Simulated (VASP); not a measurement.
# ZrTi (P-6m2) in VASP: single point with PBEsol

Aim: the single point of ZrTi with PBEsol.

Everything below comes from runs of VASP 6.6.1. Logs are shortened: lines on timing, memory, paths and dates and some standing lists are left out, and cuts for length are marked.

## Step 1: The cell of the first run

Symmetry: P-6m2, No. 187, hexagonal system. Conventional cell: a = 3.109 Å, b = 3.109 Å, c = 4.920 Å, α = 90.00°, β = 90.00°, γ = 120.00°. Zr (site symmetry -6m2) has 6 Ti at 3.05 Å and 6 Zr at 3.11 Å within 4.0 Å. Within 4.0 Å of Ti (site symmetry -6m2) lie 6 Zr at 3.05 Å and 6 Ti at 3.11 Å.

## Step 2: Single point, PBEsol

INCAR

```
  PREC = Accurate
  ENCUT = 500
  EDIFF = 1E-6
  ISMEAR = 1
  SIGMA = 0.01
  LREAL = False
  LASPH = True
  NELM = 120
  ALGO = Normal
  ISIF = 2
  LWAVE = False
  LCHARG = True
  GGA = PS
  LELF = True
  LVHAR = True
  NBANDS = 19
  GGA_COMPAT = False
```

KPOINTS

```
Automatic mesh
0
Gamma
  11 11 6
  0 0 0.5
```

POSCAR

```
ZrTi
1.0
    3.1089941900      0.0000000000      0.0000000000
   -1.5544970900      2.6924679500      0.0000000000
    0.0000000000      0.0000000000      4.9204670000
Zr Ti
1 1
Direct
    0.0000000000      0.0000000000      0.0000000000
    0.3333333271      0.6666666691      0.5000000000
```

Potentials or basis: VASP PAW PBE potentials, release 64 (Zr_sv, Ti_sv).

On the command line:

```
> cat potpaw_PBE.64/Zr_sv/POTCAR potpaw_PBE.64/Ti_sv/POTCAR > POTCAR
> mpirun -np 1 vasp_std > vasp.out
```

OUTCAR:

```text
PREC = Accurate
   ENCUT = 500
   EDIFF = 1E-6
   ISMEAR = 1
   LREAL = False
   LASPH = True
   NELM = 120
   ISIF = 2
   GGA = PS

 ion  position               nearest neighbor table
   1  0.000  0.000  0.000-   2 3.05   2 3.05   2 3.05   2 3.05   2 3.05   2 3.05
   2  0.333  0.667  0.500-   1 3.05   1 3.05   1 3.05   1 3.05   1 3.05   1 3.05

  LATTYP: Found a hexagonal cell.
 ALAT       =     3.1089941900
 C/A-ratio  =     1.5826555790

  Lattice vectors:

 A1 = (   3.1089941900,   0.0000000000,   0.0000000000)
 A2 = (  -1.5544970900,   2.6924679500,   0.0000000000)
 A3 = (   0.0000000000,   0.0000000000,   4.9204670000)

Analysis of symmetry for initial positions (statically):
=====================================================================
 Subroutine PRICEL returns:
 Original cell was already a primitive cell.

 Routine SETGRP: Setting up the symmetry group for a
 hexagonal supercell.

 Subroutine GETGRP returns: Found 12 space group operations
 (whereof 12 operations were pure point group operations)
 out of a pool of 24 trial point group operations.

The static configuration has the point symmetry D_3h.

Analysis of symmetry for dynamics (positions and initial velocities):
=====================================================================
 Subroutine PRICEL returns:
 Original cell was already a primitive cell.

 Routine SETGRP: Setting up the symmetry group for a
 hexagonal supercell.

 Subroutine GETGRP returns: Found 12 space group operations
 (whereof 12 operations were pure point group operations)
 out of a pool of 24 trial point group operations.

The dynamic configuration has the point symmetry D_3h.

 Subroutine INISYM returns: Found 12 space group operations
 (whereof 12 operations are pure point group operations),
 and found     1 'primitive' translations

----------------------------------------------------------------------------------------

                                     Primitive cell

  volume of cell :      41.1886

  direct lattice vectors                    reciprocal lattice vectors
     3.108994190  0.000000000  0.000000000     0.321647433  0.185703231  0.000000000
    -1.554497090  2.692467950  0.000000000     0.000000000  0.371406464  0.000000000
[... 79 lines left out ...]
   ISPIN  =      1    spin polarized calculation?
   LNONCOLLINEAR =      F non collinear calculations
   LSORBIT =      F    spin-orbit coupling
   LASPH  =      T    aspherical Exc in radial PAW
   ENCUT  =  500.0 eV  36.75 Ry    6.06 a.u.   5.67  5.67  8.97*2*pi/ulx,y,z
   NELM   =    120;   NELMIN=  2; NELMDL= -5     # of ELM steps
   EDIFF  = 0.1E-05   stopping-criterion for ELM
   LREAL  =      F    real-space projection
   EDIFFG = 0.1E-04   stopping-criterion for IOM
   NSW    =      0    number of steps for IOM
   IBRION =     -1    ionic relax: 0-MD 1-quasi-New 2-CG
   NFREE  =      0    steps in history (QN), initial steepest desc. (CG)
   ISIF   =      2    stress and relaxation
   ISYM   =      2    0-nonsym 1-usesym 2-fastsym
   POTIM  = 0.5000    time-step for ionic-motion
   TEBEG  =    0.0;   TEEND  =   0.0 temperature during run
   PSTRESS=    0.0 pullay stress
   NELECT =      24.0000    total number of electrons
   NUPDOWN=      -1.0000    fix difference up-down
   EMIN   =  10.00;   EMAX   =-10.00  energy-range for DOS
   EFERMI =   0.00;   METHOD = LEGACY
   ISMEAR =     1;   SIGMA  =   0.01  broadening in eV -4-tet -1-fermi 0-gaus
   EFERMI_NEDOS =   21; number of points for ismear=-14 and -15
   IALGO  =     38    algorithm
   IMIX   =      4    mixing-type and parameters
     AMIX     =   0.40;   BMIX     =  1.00
     AMIX_MAG =   1.60;   BMIX_MAG =  1.00
  volume/ion in A,a.u.               =      20.59       138.98
  Fermi-wavevector in a.u.,A,eV,Ry     =   1.367371  2.583956 25.438855  1.869703
  Thomas-Fermi vector in A             =   2.493429
   LORBIT       =      0    0 simple, 1 ext, 2 COOP (PROOUT), +10 PAW based schemes
   GGA     = PS    functional components
   LHFCALC =     F    Hartree Fock is set to
   AEXX    =    0.0000 exact exchange contribution
   IVDW    =     0    specifies the selected vdW correction
   LEPSILON=     F    determine dielectric tensor
   LRPA    =     F    only Hartree local field effects (RPA)
 non-spin polarized calculation
 Methfessel and Paxton  Order N= 1 SIGMA  =   0.01
  energy-cutoff  :      500.00
  volume of cell :       41.19
 maximum number of plane-waves:      1086
 NGX is ok and might be reduce to    24
   NGX = 11   NGY = 11   NGZ = 17

 number of electron      24.0000003 magnetization

 Free energy of the ion-electron system (eV)
  ---------------------------------------------------
  ext. energy  EPLUGINS =         0.00000000
  ---------------------------------------------------
  free energy    TOTEN  =       -17.24093940 eV

  energy without entropy =      -17.24094936  energy(sigma->0) =      -17.24094272

 E-fermi :   8.3740     XC(G=0): -11.3219

 val. band max:        8.3655989882   @ k =   0.0909   0.0909   0.0833
 cond. band min:       8.4130381739   @ k =   0.3636   0.2727   0.4167
 fundamental gap:      0.0474391857
 Fermi energy:         8.3739935859

 k-point     1 :       0.0000    0.0000    0.0833
  band No.  band energies     occupation
      1     -48.3678      2.00000
      2     -40.0654      2.00000
      3     -24.7779      2.00000
      4     -24.5290      2.00000
      5     -24.5290      2.00000
      6     -18.1733      2.00000
[... 505 lines left out ...]
      6     -18.1208      2.00000
[... 11 lines left out ...]
     18      11.5820      0.00000
     19      12.4777      0.00000

 [... further k-points ...]

------------------------ aborting loop because EDIFF is reached ----------------------------------------

  FORCE on cell =-STRESS in cart. coord.  units (eV):
  Direction    XX          YY          ZZ          XY          YZ          ZX
  --------------------------------------------------------------------------------------
  -------------------------------------------------------------------------------------
  Total       -1.1284075     -1.1284075     -1.1647367     -0.0000000      0.0000000     -0.0000000
  in kB      -43.8934554    -43.8934554    -45.3066113     -0.0000001      0.0000000     -0.0000000
  external PRESSURE =     -44.3645074 kB  Pullay stress =       0.0000000 kB

 VOLUME and BASIS-vectors are now :
 -----------------------------------------------------------------------------
  energy-cutoff  :      500.00
  volume of cell :       41.19
      direct lattice vectors                 reciprocal lattice vectors
     3.108994190  0.000000000  0.000000000     0.321647433  0.185703231  0.000000000
    -1.554497090  2.692467950  0.000000000     0.000000000  0.371406464  0.000000000
     0.000000000  0.000000000  4.920467000     0.000000000  0.000000000  0.203232742

 POSITION                                       TOTAL-FORCE (eV/Angst)
 -----------------------------------------------------------------------------------
      0.00000      0.00000      0.00000        -0.000000      0.000000      0.000000
     -0.00000      1.79498      2.46023         0.000000     -0.000000      0.000000
 -----------------------------------------------------------------------------------
    total drift:                                0.000045     -0.000013      0.000000

  FREE ENERGIE OF THE ION-ELECTRON SYSTEM (eV)
  ---------------------------------------------------
  free  energy   TOTEN  =       -17.2409393960 eV

  energy  without entropy=      -17.2409493581  energy(sigma->0) =      -17.24094272
```

Run time: 37 s. Hardware: 1 thread of Intel Xeon 8481C, shared host; peak memory 0.18 GiB.

What came out:

```
Free energy            : -17.2409 eV
Pressure               : -4.4 GPa
Band gap on the k mesh : zero (bands 12 and 13 overlap by 0.99 eV)
```

Levels at points of the mesh, in eV from the Fermi level:
```tsv
k point	band 10	band 11	band 12	band 13	band 14	band 15
(0.00, 0.00, 0.08)	-2.82	0.75	0.75	0.88	1.00	1.38
```

Caveat: the cell stands under tension; the PAW data sets were made with another functional, which shifts forces and pressure a little.

The gap in the log of VASP goes by the Fermi energy; the results here count the filled bands.